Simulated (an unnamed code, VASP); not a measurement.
## NaH: VASP beside the unnamed code

Wanted: the spread between two codes on one cell, functional and k mesh. The cell is taken from a series of VASP runs on this material, whose earlier steps may have relaxed, scaled or displaced it; both programs get it as it stands. Other levels of theory on this material are compared in a session of their own.

Calculated with the unnamed code; plane waves, with VASP 6.6.1 beside it; band structure at PBE and band structure at r2SCAN.

## 1. Starting point

Symmetry: Fm-3m, No. 225, cubic system. The conventional cell has a = 4.880 Å, b = 4.880 Å, c = 4.880 Å, α = 90.00°, β = 90.00°, γ = 90.00°. Nearest to Na lie 6 H at 2.44 Å. H has 6 Na at 2.44 Å nearest. Farther neighbours are not listed.

Structure file:

```cif
data_structure
_symmetry_space_group_name_H-M 'P 1'
_symmetry_Int_Tables_number 1
_cell_length_a 3.4507
_cell_length_b 3.4507
_cell_length_c 3.4507
_cell_angle_alpha 60.000
_cell_angle_beta 60.000
_cell_angle_gamma 60.000
_cell_volume 29.05
loop_
_atom_site_label
_atom_site_type_symbol
_atom_site_fract_x
_atom_site_fract_y
_atom_site_fract_z
_atom_site_occupancy
Na1 Na 0.00000 0.00000 0.00000 1
H2 H 0.50000 0.50000 0.50000 1
```

## 2. VASP: band structure, PBE

The same path points are solved in both programs, so levels can be compared one by one.

Lines of VASP's logs that name or quote its potential files are left out.

INCAR

```
SYSTEM = NaH
PREC = Accurate
ENCUT = 350
EDIFF = 1E-06
NELM = 100
ISMEAR = 0
SIGMA = 0.03
LREAL = .FALSE.
ALGO = Normal
GGA = PE
NBANDS = 16
LORBIT = 11
LWAVE = .FALSE.
LCHARG = .FALSE.
KPAR = 4
LASPH = .TRUE.
```

POSCAR

```
NaH
1.0
    0.0000000000      2.4400000000      2.4400000000
    2.4400000000      0.0000000000      2.4400000000
    2.4400000000      2.4400000000      0.0000000000
Na H
1 1
Direct
    0.0000000000      0.0000000000      0.0000000000
    0.5000000000      0.5000000000      0.5000000000
```

KPOINTS

```
Automatic mesh
0
Gamma
8 8 8
0 0 0
```

KPOINTS_OPT

```
Line mode
10
Line-mode
Reciprocal
  0.00000000   0.00000000   0.00000000 GAMMA
  0.50000000   0.00000000   0.50000000 X

  0.50000000   0.00000000   0.50000000 X
  0.50000000   0.25000000   0.75000000 W

  0.50000000   0.25000000   0.75000000 W
  0.37500000   0.37500000   0.75000000 K

  0.37500000   0.37500000   0.75000000 K
  0.00000000   0.00000000   0.00000000 GAMMA

  0.00000000   0.00000000   0.00000000 GAMMA
  0.50000000   0.50000000   0.50000000 L

  0.50000000   0.50000000   0.50000000 L
  0.62500000   0.25000000   0.62500000 U

  0.62500000   0.25000000   0.62500000 U
  0.50000000   0.25000000   0.75000000 W

  0.50000000   0.25000000   0.75000000 W
  0.50000000   0.50000000   0.50000000 L

  0.50000000   0.50000000   0.50000000 L
  0.37500000   0.37500000   0.75000000 K

  0.62500000   0.25000000   0.62500000 U
  0.50000000   0.00000000   0.50000000 X
```

Potentials, in the order of the species: Na_pv and H (PBE family, release 64).

Started as:

```
> mpirun -np 4 vasp_std
```

Numbers of over 12 decimals in the logs are rounded to 6 here.

Output:

```text
[banner, memory and clock lines left out]
running    4 mpi-ranks, on    1 nodes
 distrk:  each k-point on    1 cores,    4 groups
 distr:  one band on    1 cores,    1 groups

 POSCAR found type information on POSCAR NaH
 POSCAR found :  2 types and       2 ions
 LDA part: xc-table for (Slater+PW92), standard interpolation
 POSCAR, INCAR and KPOINTS ok, starting setup
 FFT: planning ... GRIDC
 FFT: planning ... GRID_SOFT
 FFT: planning ... GRID
 WAVECAR not read
 entering main loop
       N       E                     dE             d eps       ncg     rms          rms(c)
DAV:   1     0.455001369852E+02    0.45500E+02   -0.32263E+03   968   0.395E+02
DAV:   2    -0.381457034742E+01   -0.49315E+02   -0.47937E+02  1104   0.160E+02
DAV:   3    -0.549004171944E+01   -0.16755E+01   -0.16744E+01  1144   0.256E+01
DAV:   4    -0.549766611990E+01   -0.76244E-02   -0.76243E-02  1104   0.176E+00
DAV:   5    -0.549770901981E+01   -0.42900E-04   -0.42900E-04  1152   0.133E-01    0.313E+00
DAV:   6    -0.516578853754E+01    0.33192E+00   -0.29081E-01  1096   0.182E+00    0.146E+00
DAV:   7    -0.507701895569E+01    0.88770E-01   -0.28386E-01  1032   0.143E+00    0.359E-01
DAV:   8    -0.508197861280E+01   -0.49597E-02   -0.10535E-02  1024   0.656E-01    0.704E-02
DAV:   9    -0.508185773588E+01    0.12088E-03   -0.95966E-04  1104   0.244E-01    0.239E-02
DAV:  10    -0.508185021372E+01    0.75222E-05   -0.70344E-05  1104   0.339E-02    0.444E-03
DAV:  11    -0.508185252398E+01   -0.23103E-05   -0.41385E-06  1096   0.552E-03    0.282E-03
DAV:  12    -0.508185249099E+01    0.32983E-07   -0.12217E-07   632   0.186E-03
   1 F= -.50818525E+01 E0= -.50818525E+01  d E =-.976492E-14
 Start KPOINTS_OPT (optional k-point list driver)
k-point batch [1-29\100]
       N       E                     dE             ncg
DAV:   1    -0.272587525308E+04   -0.91428E+04      952
DAV:   2    -0.413576093410E+04   -0.14099E+04     1056
DAV:   3    -0.418169408065E+04   -0.45933E+02     1184
DAV:   4    -0.418191761207E+04   -0.22353E+00     1096
DAV:   5    -0.418191903738E+04   -0.14253E-02     1224
DAV:   6    -0.418191905237E+04   -0.14993E-04     1072
DAV:   7    -0.418191905254E+04   -0.16864E-06      992
[...]
k-point batch [88-100\100]
       N       E                     dE             ncg
DAV:   1     0.247709213701E+04   -0.49456E+04      424
DAV:   2     0.179931291215E+04   -0.67778E+03      448
DAV:   3     0.177619552809E+04   -0.23117E+02      568
DAV:   4     0.177609037896E+04   -0.10515E+00      456
DAV:   5     0.177608978187E+04   -0.59709E-03      600
DAV:   6     0.177608977632E+04   -0.55516E-05      464
DAV:   7     0.177608977626E+04   -0.55101E-07      488
```

OUTCAR, selected parts (step 2):

```text
ion  position               nearest neighbor table
   1  0.000  0.000  0.000-
   2  0.500  0.500  0.500-

  LATTYP: Found a face centered cubic cell.
 ALAT       =     4.8800000000

 Subroutine GETGRP returns: Found 48 space group operations
 (whereof 48 operations were pure point group operations)

The static configuration has the point symmetry O_h .

 Found     29 irreducible k-points:

   k-points           NKPTS =     29   k-points in BZ     NKDIM =     29   number of bands    NBANDS=     16

   dimension x,y,z NGX =    24 NGY =   24 NGZ =   24
   dimension x,y,z NGXF=    48 NGYF=   48 NGZF=   48

   ENCUT  =  350.0 eV  25.72 Ry    5.07 a.u.   5.26  5.26  5.26*2*pi/ulx,y,z

   NELECT =       8.0000    total number of electrons

 k-points in reciprocal lattice and weights: Automatic mesh
   0.00000000  0.00000000  0.00000000       0.002
   0.12500000  0.00000000  0.00000000       0.016
   0.25000000  0.00000000  0.00000000       0.016
   0.37500000  0.00000000  0.00000000       0.016
   0.50000000  0.00000000  0.00000000       0.008
   0.12500000  0.12500000  0.00000000       0.012
   0.25000000  0.12500000  0.00000000       0.047
   0.37500000  0.12500000  0.00000000       0.047
   0.50000000  0.12500000  0.00000000       0.047
[...]
-0.37500000  0.50000000  0.12500000       0.023
  -0.25000000  0.50000000  0.25000000       0.012

 average (electrostatic) potential at core
       1 -49.1865       2 -34.2621

 E-fermi :  -1.0548

 k-point     1 :       0.0000    0.0000    0.0000
  band No.  band energies     occupation
      1     -23.3480      2.00000
      2     -23.3480      2.00000
      3     -23.3480      2.00000
      4      -4.7378      2.00000
      5       8.9747      0.00000
      6      14.1789      0.00000
      7      14.1789      0.00000
      8      14.1789      0.00000
      9      14.9698      0.00000
    ...

 k-point     2 :       0.1250    0.0000    0.0000
  band No.  band energies     occupation
      1     -23.3607      2.00000
      2     -23.3496      2.00000
      3     -23.3496      2.00000
      4      -4.4766      2.00000
      5       8.1252      0.00000
      6      11.5884      0.00000
      7      13.3605      0.00000
      8      13.3605      0.00000
      9      15.9817      0.00000
    ...

 k-point     3 :       0.2500    0.0000    0.0000
  band No.  band energies     occupation
      1     -23.3907      2.00000
      2     -23.3533      2.00000
      3     -23.3533      2.00000
      4      -3.7319      2.00000
      5       5.8867      0.00000
      6      10.1241      0.00000
      7      12.5910      0.00000
      8      12.5911      0.00000
      9      15.9450      0.00000
    ...

  Total       -0.2172562     -0.2172562     -0.2172562      0.0000000      0.0000000      0.0000000
  in kB      -11.9807296    -11.9807296    -11.9807296      0.0000000      0.0000000      0.0000000
  external PRESSURE =     -11.9807296 kB  Pullay stress =       0.0000000 kB

  energy-cutoff  :      350.00
  volume of cell :       29.05
      direct lattice vectors                 reciprocal lattice vectors
     0.000000000  2.440000000  2.440000000    -0.204918033  0.204918033  0.204918033
     2.440000000  0.000000000  2.440000000     0.204918033 -0.204918033  0.204918033
     2.440000000  2.440000000  0.000000000     0.204918033  0.204918033 -0.204918033

 POSITION                                       TOTAL-FORCE (eV/Angst)
 -----------------------------------------------------------------------------------
      0.00000      0.00000      0.00000        -0.000000     -0.000000     -0.000000
      2.44000      2.44000      2.44000         0.000000      0.000000      0.000000
 -----------------------------------------------------------------------------------
    total drift:                                0.000000     -0.000000     -0.000000

  FREE ENERGIE OF THE ION-ELECTRON SYSTEM (eV)
  ---------------------------------------------------
  free  energy   TOTEN  =        -5.0818524910 eV

  energy  without entropy=       -5.0818524910  energy(sigma->0) =       -5.08185249

 total charge
# of ion       s       p       d       tot
------------------------------------------
    1        0.059   5.984   0.000   6.042
    2        0.514   0.000   0.000   0.514
--------------------------------------------------
tot          0.573   5.984   0.000   6.557

[... 3 further parts left out ...]
```

The run ends at a pressure of -1.20 GPa.

## 3. The unnamed code: band structure, PBE

The unnamed code runs on its default PAW (the set named soft_2) files.

The same cell, functional, mesh and smearing now go to the unnamed code, which takes its cutoff from its data sets.

input.yaml

```yaml
crystal:
  lattice:
    - [0.0, 2.44, 2.44]
    - [2.44, 0.0, 2.44]
    - [2.44, 2.44, 0.0]
  atoms:
    - { symbol: Na, position: [0.0, 0.0, 0.0] }
    - { symbol: H, position: [0.5, 0.5, 0.5] }
hamiltonian:
  xc: pbe
  pseudopotentials: { kind: paw }
kpoints:
  mp_grid: { grid: [8, 8, 8] }
  band_path:
    path:
      - [0.0, 0.0, 0.0]
      - [0.16667, 0.0, 0.16667]
      - [0.33333, 0.0, 0.33333]
      - [0.5, 0.0, 0.5]
      - [0.5, 0.08333, 0.58333]
      - [0.5, 0.19444, 0.69444]
      - [0.5, 0.25, 0.75]
      - [0.45833, 0.29167, 0.75]
      - [0.40278, 0.34722, 0.75]
      - [0.375, 0.375, 0.75]
      - [0.20833, 0.20833, 0.41667]
      - [0.08333, 0.08333, 0.16667]
      - [0.0, 0.0, 0.0]
      - [0.22222, 0.22222, 0.22222]
      - [0.38889, 0.38889, 0.38889]
      - [0.5, 0.5, 0.5]
      - [0.51389, 0.47222, 0.51389]
      - [0.55556, 0.38889, 0.55556]
      - [0.61111, 0.27778, 0.61111]
      - [0.61111, 0.25, 0.63889]
      - [0.56944, 0.25, 0.68056]
      - [0.51389, 0.25, 0.73611]
      - [0.5, 0.27778, 0.72222]
      - [0.5, 0.38889, 0.61111]
      - [0.5, 0.47222, 0.52778]
      - [0.48611, 0.48611, 0.52778]
      - [0.43056, 0.43056, 0.63889]
      - [0.38889, 0.38889, 0.72222]
      - [0.59722, 0.19444, 0.59722]
      - [0.55556, 0.11111, 0.55556]
      - [0.5, 0.0, 0.5]
    npoints: 1
scf:
  occupations: { method: gaussian, width: 0.03 }
  n_extra_bands: 7
output:
  forces: true
  stress: true
  eigenvalues: true
```

Started as:

```
> dft run input.yaml --threads 2 --pin off --max-ram 4608MiB --backend cpu --events-out ev --progress --plain --runs-dir out
```

Output:

```text
scf.n_extra_bands = 7 over 5 filled bands (N_el = 10.0): the run solves 12 bands
Engine: dft, aarch64-unknown-linux-gnu
Pseudopotentials: kind: paw
Pseudopotential: Na, paw, valence charge 9, recommended cutoff 420 eV (normal), Na.paw
Pseudopotential: H, paw, valence charge 1, recommended cutoff 420 eV (normal), H.paw
Functional definition: PBE
  parameter kappa = 0.804
  parameter beta = 0.066725
  exchange = pbe_x(kappa = kappa, mu = beta*pi^2/3)
  correlation = pbe_c(beta = beta)
Crystal: 2 atoms, lattice volume = 29.054 Å³
Basis set: ecut = 420 eV, 537 PW (Γ), exchange–correlation on 48×48×48 points (8 copies of the dense FFT grid, shifted against one another)
Bands: 12, of which v1, the nominal top of the filled ones, is band 5 counted from 1 (4 counted from 0)
Symmetry: 48 space group operations
Space group: Fm-3m (ITA 225), of the structure as read, at distance tolerance 3.1e-5 Å
k-points: 29 of 512
Non-local potential: Na, projectors of the file, l = 0: 3, l = 1: 2, l = 2: 1
Non-local potential: H, projectors of the file, l = 0: 2, l = 1: 1
PAW form: soft (Blöchl's): semilocal exchange-correlation on the pseudo side does not see the compensation charge
PAW one-centre angular grid: Na, 110 points (default); XC on 64 Gauss nodes
PAW one-centre angular grid: H, 110 points (default); XC on 64 Gauss nodes
Initial density: superposition of atomic densities (neutral atoms: chi_scale 0, normalization atom), corrected by the library's trained network
Initial wavefunctions: pseudopotential atomic-orbital guess
Functional: x = pbe(κ = 0.804, μ = 0.219515), c = pbe(β = 0.066725)
SCF iter   1: F=—  HF=-1502.678849 eV  |F-HF|=—  |Δ(HF+E_count)|=         —  Δρ=4.09e-4  dr2=3.10e-5  ethr=1.77e-3  ⟨swp⟩=5.8  Hψ=2058  notcnv=0  defer=4
preconditioner: auto → none  [insulator: Δε(μ)=3.703 eV  Ē_g=14.571 eV  σ=0.030 eV  W_gap=1.00  n_scr=8 (ndim 8)  ℏωp=9.7 eV  f_vac=0.000  D(μ)=0.00/eV (n_scr^D=0)  ε∞_Penn≈1.4]
SCF iter   2: F=—  HF=-1502.678747 eV  |F-HF|=—  |Δ(HF+E_count)|=   1.01e-4  Δρ=3.55e-4  dr2=3.07e-5  ethr=3.10e-7  ⟨swp⟩=2.4  Hψ=749  notcnv=0  defer=21
SCF iter   3: F=—  HF=-1502.678769 eV  |F-HF|=—  |Δ(HF+E_count)|=   2.23e-5  Δρ=6.61e-5  dr2=3.02e-7  ethr=3.07e-7  ⟨swp⟩=2.0  Hψ=315  notcnv=0  defer=21
iter 4 did not close the SCF: its close was put off for the readings that it lacked (scf_convergence_deferred on its scf_iter line)
SCF iter   4: F=-1502.678773 eV  HF=-1502.678773 eV  |F-HF|=3.04e-7  |Δ(HF+E_count)|=   3.60e-6  Δρ=2.02e-5  dr2=3.74e-8  ethr=3.02e-9  ⟨swp⟩=2.0  Hψ=318  notcnv=0  defer=21
iter 5 did not close the SCF: its close was put off for the readings that it lacked (scf_convergence_deferred on its scf_iter line)
SCF iter   5: F=-1502.678773 eV  HF=-1502.678773 eV  |F-HF|=1.53e-8  |Δ(HF+E_count)|=   3.38e-7  Δρ=1.09e-5  dr2=3.04e-8  ethr=3.74e-10  ⟨swp⟩=2.3  Hψ=345  notcnv=0  defer=21
SCF iter   6: F=-1502.678773 eV  HF=-1502.678773 eV  |F-HF|=9.30e-10  |Δ(HF+E_count)|=   8.89e-9  Δρ=2.53e-6  dr2=1.52e-9  ethr=3.04e-10  ⟨swp⟩=4.8  Hψ=1310  notcnv=0
SCF 1 converged in 6 iterations: F = -1502.678773 eV  dr2 = 1.52e-9
  greatest PAW one-centre occupation: 0.999 electrons in one spin orbital (limit 2), on the Na atom at site 0 (counted from 0), in its partial waves of l = 0
NSCF: frozen V_eff on 31 k-points
SCF converged after 6 iterations
Free energy (F): -1502.678773 eV
Harris-Foulkes:  -1502.678773 eV  (|F-HF|=9.30e-10)
Internal energy: -1502.678773 eV  (E = F + TS)
E sigma→0 (E₀):  -1502.678773 eV
Fermi energy:    2.535897 eV
--- Per-component energies (eV) ---
  E_band       = -229.076340
  E_kinetic    = 133.971594
  E_local      = -1338.351435  (includes V_loc(G=0)·N_el)
  E_nonlocal   = 116.498951
  E_hartree    = 480.475465
  E_xc         = -48.092784
  E_vxc        = -61.851523  (∫ρ·V_xc dr)
  E_paw        = -263.560121  (= ΣΔE_a)
  E_vpaw       = -40.293436  (= ΣTr[D̂ρ^β])
  E_aug_tail   = -0.001215  (compensation charges beyond the density's cutoff)
  E_ewald      = -583.619228
  E_smearing   = -0.000000  (= −TS)
  E_closure    = -0.000000  (closes the sum)
  Σ components = -1502.678773   (vs F -1502.678773, Δ=0.00e0)
--- Forces (eV/Å), atoms counted from 1 ---
  atom   1  Na    -0.00000000     0.00000000     0.00000000
  atom   2  H      0.00000000    -0.00000000     0.00000000
  max |Σ_I F_I| component: 1.02e-30 eV/Å
--- Stress (GPa, compression-positive) ---
       -0.653057       0.000000      -0.000000
        0.000000      -0.653057       0.000000
        0.000000      -0.000000      -0.653057
  P = ⅓ Tr σ = -0.6531 GPa (-6.531 kbar)
--- Band table (eV; the first three rows and the last of 29) ---
  k-point 0: bands = [... 1 lower, -21.4787, -21.4787, -21.4787, -2.8497, 10.8463, 16.0605, 16.0605, 16.0605, ... 3 higher]
  k-point 1: bands = [... 1 lower, -21.4912, -21.4802, -21.4802, -2.5889, 10.0019, 13.4708, 15.2413, 15.2413, ... 3 higher]
  k-point 2: bands = [... 1 lower, -21.5212, -21.4839, -21.4839, -1.8474, 7.7687, 12.0030, 14.4726, 14.4726, ... 3 higher]
  k-point 28: bands = [... 1 lower, -21.5308, -21.5308, -21.5093, 0.6790, 6.6305, 6.6305, 8.8800, 16.7030, ... 3 higher]
```

It took 1.1 s on 2 threads of Arm Neoverse N1, shared host; peak memory 0.23 GiB.

## 4. Comparison

Known differences besides the potentials themselves: the data sets hold 10 valence electrons in the unnamed code (default PAW (the set named soft_2) files) and 8 in VASP; the cutoff is 420 eV in the unnamed code and 350 eV in VASP. Total energies have different zeros and are not compared.

Compared:

| quantity | unnamed code | VASP | difference |
| --- | --- | --- | --- |
| pressure (GPa) | -0.65 | -1.20 | +0.55 |
| pressure without the unnamed code's Pulay correction (GPa) | -0.72 | -1.20 | +0.48 |
| gap over the path points (eV) | 3.714 | 3.706 | +0.007 |

Levels at points of the path, from each program's valence-band top (eV; 1 filled, then empty):

| k (reciprocal lattice) | unnamed code | VASP |
| --- | --- | --- |
| 0.000 0.000 0.000 | -3.53 10.17 15.38 15.38 | -3.54 10.18 15.38 15.38 |
| 0.167 0.000 0.167 | -2.92 8.63 12.68 12.77 | -2.93 8.63 12.67 12.77 |
| 0.333 0.000 0.333 | -1.36 6.07 10.62 11.05 | -1.37 6.07 10.61 11.05 |
| 0.500 0.000 0.500 | -0.17 4.58 9.93 10.49 | -0.17 4.58 9.92 10.49 |
| 0.500 0.083 0.583 | -0.13 4.73 8.44 9.46 | -0.13 4.73 8.43 9.46 |
| 0.500 0.194 0.694 | -0.02 5.41 6.64 8.35 | -0.02 5.40 6.63 8.35 |
| 0.500 0.250 0.750 | 0.00 5.95 5.95 8.20 | 0.00 5.95 5.95 8.19 |
| 0.458 0.292 0.750 | -0.04 5.57 6.26 8.61 | -0.03 5.57 6.26 8.60 |
| 0.403 0.347 0.750 | -0.10 5.29 6.27 10.22 | -0.10 5.29 6.26 10.21 |
| 0.375 0.375 0.750 | -0.11 5.26 6.26 11.08 | -0.11 5.26 6.25 11.08 |

Among the levels compared at these points, filled levels agree within 8 meV and empty ones within 9 meV. The unnamed code's pressure holds a Pulay correction of 0.06 GPa; VASP's holds none.

[end of part 1 of 2]

[Lines on the potential files, build, host, timing and source positions are cut from VASP's logs without a mark.]

[Logs are printed without paths, hosts, clocks, repeated set-up lines and the standing remarks that a program may print on its own settings, such as how far it seeks lower states.]

[Hosts, paths, dates, database ids (printed as entryN), source tags and the programs' standing remarks are cut or masked in the printed files.]
